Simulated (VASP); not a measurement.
# GaIr (P4/mmm) in VASP: further runs, part 2 of 2

VASP 6.6.1.

## (3) Single point, r2SCAN (strain -0.080 along x and y, +0.080 along z)

POSCAR reads:

```
GaIr
1.0
    2.7636800000      0.0000000000      0.0000000000
    0.0000000000      2.7636800000      0.0000000000
    0.0000000000      0.0000000000      3.2443200000
Ga Ir
1 1
Direct
    0.0000000000      0.0000000000      0.0000000000
    0.5000000000      0.5000000000      0.5000000000
```

INCAR.step1 reads:

```
ALGO = Normal ; EDIFF = 1E-4
ENCUT = 520 ; GGA = PE
ISMEAR = 0 ; LASPH = True
LCHARG = False ; LREAL = False
LWAVE = True ; NBANDS = 18
NELM = 80 ; PREC = Accurate
SIGMA = 0.15
```

INCAR.step2 reads:

```
ALGO = Normal ; EDIFF = 1E-6
ENCUT = 520 ; ISIF = 2
ISMEAR = 0 ; ISTART = 1
LASPH = True ; LCHARG = False
LMIXTAU = True ; LREAL = False
LWAVE = False ; METAGGA = R2SCAN
NBANDS = 18 ; NELM = 80
PREC = Accurate ; SIGMA = 0.15
```

KPOINTS reads:

```
k-points
0
Gamma
  16 16 16
```

Potentials or basis: VASP PAW PBE potentials, release 64 (Ga_d, Ir).

On the command line:

```sh
> cat potpaw_PBE.64/Ga_d/POTCAR potpaw_PBE.64/Ir/POTCAR > POTCAR
> cp INCAR.step1 INCAR
> mpirun -np 1 vasp_std > vasp.out
> cp INCAR.step2 INCAR
> mpirun -np 1 vasp_std > vasp.out
```

OUTCAR:

```text
EDIFF = 1E-6
   ENCUT = 520
   ISIF = 2
   ISMEAR = 0
   ISTART = 1
   LASPH = True
   LREAL = False
   METAGGA = R2SCAN
   NELM = 80
   PREC = Accurate

 ion  position               nearest neighbor table
   1  0.000  0.000  0.000-   2 2.54   2 2.54   2 2.54   2 2.54   2 2.54   2 2.54   2 2.54   2 2.54

   2  0.500  0.500  0.500-   1 2.54   1 2.54   1 2.54   1 2.54   1 2.54   1 2.54   1 2.54   1 2.54

  LATTYP: Found a simple tetragonal cell.
 ALAT       =     2.7636800000
 C/A-ratio  =     1.1739130435

  Lattice vectors:

 A1 = (   2.7636800000,   0.0000000000,   0.0000000000)
 A2 = (   0.0000000000,   2.7636800000,   0.0000000000)
 A3 = (   0.0000000000,   0.0000000000,   3.2443200000)

Analysis of symmetry for initial positions (statically):
=====================================================================
 Subroutine PRICEL returns:
 Original cell was already a primitive cell.

 Routine SETGRP: Setting up the symmetry group for a
 simple tetragonal supercell.

 Subroutine GETGRP returns: Found 16 space group operations
 (whereof 16 operations were pure point group operations)
 out of a pool of 16 trial point group operations.

The static configuration has the point symmetry D_4h.

Analysis of symmetry for dynamics (positions and initial velocities):
=====================================================================
 Subroutine PRICEL returns:
 Original cell was already a primitive cell.

 Routine SETGRP: Setting up the symmetry group for a
 simple tetragonal supercell.

 Subroutine GETGRP returns: Found 16 space group operations
 (whereof 16 operations were pure point group operations)
 out of a pool of 16 trial point group operations.

The dynamic configuration has the point symmetry D_4h.

[... 111 lines left out ...]
   EMIN   =  10.00;   EMAX   =-10.00  energy-range for DOS
   EFERMI =   0.00;   METHOD = LEGACY
   ISMEAR =     0;   SIGMA  =   0.15  broadening in eV -4-tet -1-fermi 0-gaus
   EFERMI_NEDOS =   21; number of points for ismear=-14 and -15
   IALGO  =     38    algorithm
   IMIX   =      4    mixing-type and parameters
     AMIX     =   0.40;   BMIX     =  1.00
     AMIX_MAG =   1.60;   BMIX_MAG =  1.00
  volume/ion in A,a.u.               =      12.39        83.61
  Fermi-wavevector in a.u.,A,eV,Ry     =   1.573437  2.973365 33.683993  2.475704
  Thomas-Fermi vector in A             =   2.674721
   LORBIT       =      0    0 simple, 1 ext, 2 COOP (PROOUT), +10 PAW based schemes
   METAGGA = R2SCAN    functional components
   LHFCALC =     F    Hartree Fock is set to
   AEXX    =    0.0000 exact exchange contribution
   IVDW    =     0    specifies the selected vdW correction
   LEPSILON=     F    determine dielectric tensor
   LRPA    =     F    only Hartree local field effects (RPA)
 non-spin polarized calculation
 Gauss-broadening in eV      SIGMA  =   0.15
  energy-cutoff  :      520.00
  volume of cell :       24.78
 maximum number of plane-waves:       684
 NGX is ok and might be reduce to    24
   NGX = 11   NGY = 11   NGZ = 13

 number of electron      22.0000005 magnetization

 Free energy of the ion-electron system (eV)
  ---------------------------------------------------
  ext. energy  EPLUGINS =         0.00000000
  ---------------------------------------------------
  free energy    TOTEN  =       -64.32462552 eV

  energy without entropy =      -64.31949829  energy(sigma->0) =      -64.32206190

 E-fermi :  10.8474     XC(G=0): -15.5641

 val. band max:       10.8449603101   @ k =   0.5000   0.3750   0.4375
 cond. band min:      10.8784107930   @ k =   0.5000   0.5000   0.1875
 fundamental gap:      0.0334504829
 Fermi energy:        10.8473722954

 k-point     1 :       0.0000    0.0000    0.0000
  band No.  band energies     occupation
      1      -5.2973      2.00000
      2      -5.1850      2.00000
      3      -4.8604      2.00000
      4      -4.8604      2.00000
      5      -4.7704      2.00000
      6      -3.1795      2.00000
[... 481 lines left out ...]
      5      -4.8081      2.00000
      6       2.2450      2.00000
[... 10 lines left out ...]
     17      22.2987      0.00000
     18      28.0061      0.00000

 [... further k-points ...]

------------------------ aborting loop because EDIFF is reached ----------------------------------------

  FORCE on cell =-STRESS in cart. coord.  units (eV):
  Direction    XX          YY          ZZ          XY          YZ          ZX
  --------------------------------------------------------------------------------------
  -------------------------------------------------------------------------------------
  Total        6.6796633      6.6796633      4.8691496      0.0000000     -0.0000000      0.0000000
  in kB      431.8828476    431.8828476    314.8215891      0.0000000     -0.0000000      0.0000000
  external PRESSURE =     392.8624281 kB  Pullay stress =       0.0000000 kB

 VOLUME and BASIS-vectors are now :
 -----------------------------------------------------------------------------
  energy-cutoff  :      520.00
  volume of cell :       24.78
      direct lattice vectors                 reciprocal lattice vectors
     2.763680000  0.000000000  0.000000000     0.361836392  0.000000000  0.000000000
     0.000000000  2.763680000  0.000000000     0.000000000  0.361836392  0.000000000
     0.000000000  0.000000000  3.244320000     0.000000000  0.000000000  0.308231001

 POSITION                                       TOTAL-FORCE (eV/Angst)
 -----------------------------------------------------------------------------------
      0.00000      0.00000      0.00000         0.000000      0.000000      0.000000
      1.38184      1.38184      1.62216         0.000000      0.000000      0.000000
 -----------------------------------------------------------------------------------
    total drift:                                0.000000      0.000000      0.000000

  FREE ENERGIE OF THE ION-ELECTRON SYSTEM (eV)
  ---------------------------------------------------
  free  energy   TOTEN  =       -64.3246255182 eV

  energy  without entropy=      -64.3194982872  energy(sigma->0) =      -64.32206190
```

OUTCAR.step1:

```text
EDIFF = 1E-4
   ENCUT = 520
   GGA = PE
   ISMEAR = 0
   LASPH = True
[... 727 lines left out ...]
 -----------------------------------------------------------------------------------
      0.00000      0.00000      0.00000         0.000000      0.000000      0.000000
      1.38184      1.38184      1.62216         0.000000      0.000000      0.000000
 -----------------------------------------------------------------------------------
    total drift:                                0.000000      0.000000      0.000000

  FREE ENERGIE OF THE ION-ELECTRON SYSTEM (eV)
  ---------------------------------------------------
  free  energy   TOTEN  =       -11.9709533127 eV

  energy  without entropy=      -11.9652226016  energy(sigma->0) =      -11.96808796
```

OSZICAR.step1:

```text
N       E                     dE             d eps       ncg     rms          rms(c)
DAV:   1     0.126771569854E+03    0.12677E+03   -0.11174E+04 16714   0.217E+03
DAV:   2    -0.477902617200E+01   -0.13155E+03   -0.12588E+03 14680   0.363E+02
DAV:   3    -0.122636505787E+02   -0.74846E+01   -0.73988E+01 16598   0.815E+01
DAV:   4    -0.123654656001E+02   -0.10182E+00   -0.10174E+00 17008   0.929E+00
DAV:   5    -0.123677326458E+02   -0.22670E-02   -0.22669E-02 18340   0.129E+00    0.163E+01
DAV:   6    -0.120574434773E+02    0.31029E+00   -0.60755E-01 16464   0.847E+00    0.681E+00
DAV:   7    -0.119835820557E+02    0.73861E-01   -0.55218E-02 21488   0.568E+00    0.256E+00
DAV:   8    -0.119715644731E+02    0.12018E-01   -0.12412E-02 17042   0.113E+00    0.188E-01
DAV:   9    -0.119709592107E+02    0.60526E-03   -0.11334E-03 19576   0.614E-01    0.450E-02
DAV:  10    -0.119709533127E+02    0.58980E-05   -0.45823E-05 10320   0.731E-02
   1 F= -.11970953E+02 E0= -.11968088E+02  d E =-.573071E-02
```

Wall time 3.1 min (1 thread of Intel Xeon Platinum 8488C (Sapphire Rapids), shared host); peak memory 0.3 GiB.

What came out:

```
Free energy            : -64.3246 eV
Pressure               : 39.3 GPa
Band gap on the k mesh : zero (bands 11 and 12 overlap by 2.71 eV)
```

Stress tensor (GPa, compression positive):
```
43.19  0.00  0.00
 0.00 43.19  0.00
 0.00  0.00 31.48
```

Levels at points of the mesh, in eV from the Fermi level:
| k point | band 8 | band 9 | band 10 | band 11 | band 12 | band 13 | band 14 | band 15 |
| --- | --- | --- | --- | --- | --- | --- | --- | --- |
| (0.00, 0.00, 0.00) | -5.58 | -1.12 | -1.12 | -0.20 | 1.51 | 6.78 | 6.78 | 10.57 |
| (0.50, 0.00, 0.00) | -5.18 | -5.01 | -2.96 | -0.98 | 2.50 | 8.49 | 10.23 | 12.12 |
| (0.50, 0.50, 0.00) | -3.33 | -3.33 | -2.83 | -2.83 | 1.74 | 5.29 | 6.34 | 7.74 |
| (0.00, 0.00, 0.50) | -5.63 | -2.77 | -2.77 | -1.14 | -0.22 | 10.41 | 13.51 | 13.67 |
| (0.50, 0.00, 0.50) | -4.30 | -3.17 | -2.26 | -1.57 | -0.32 | 4.42 | 4.86 | 11.79 |
| (0.50, 0.50, 0.50) | -7.19 | -0.37 | -0.16 | 1.78 | 4.23 | 4.71 | 4.71 | 7.76 |

Caveat: the cell differs from its parent crystal (strain -0.080 along x and y, +0.080 along z); the stress differs along the axes, from 31 to 43 GPa; the PAW data sets were made with another functional, which shifts forces and pressure a little; spin-orbit coupling is left out, which moves the levels of the heavy elements.

The gap in the log of VASP goes by the Fermi energy; the results here count the filled bands.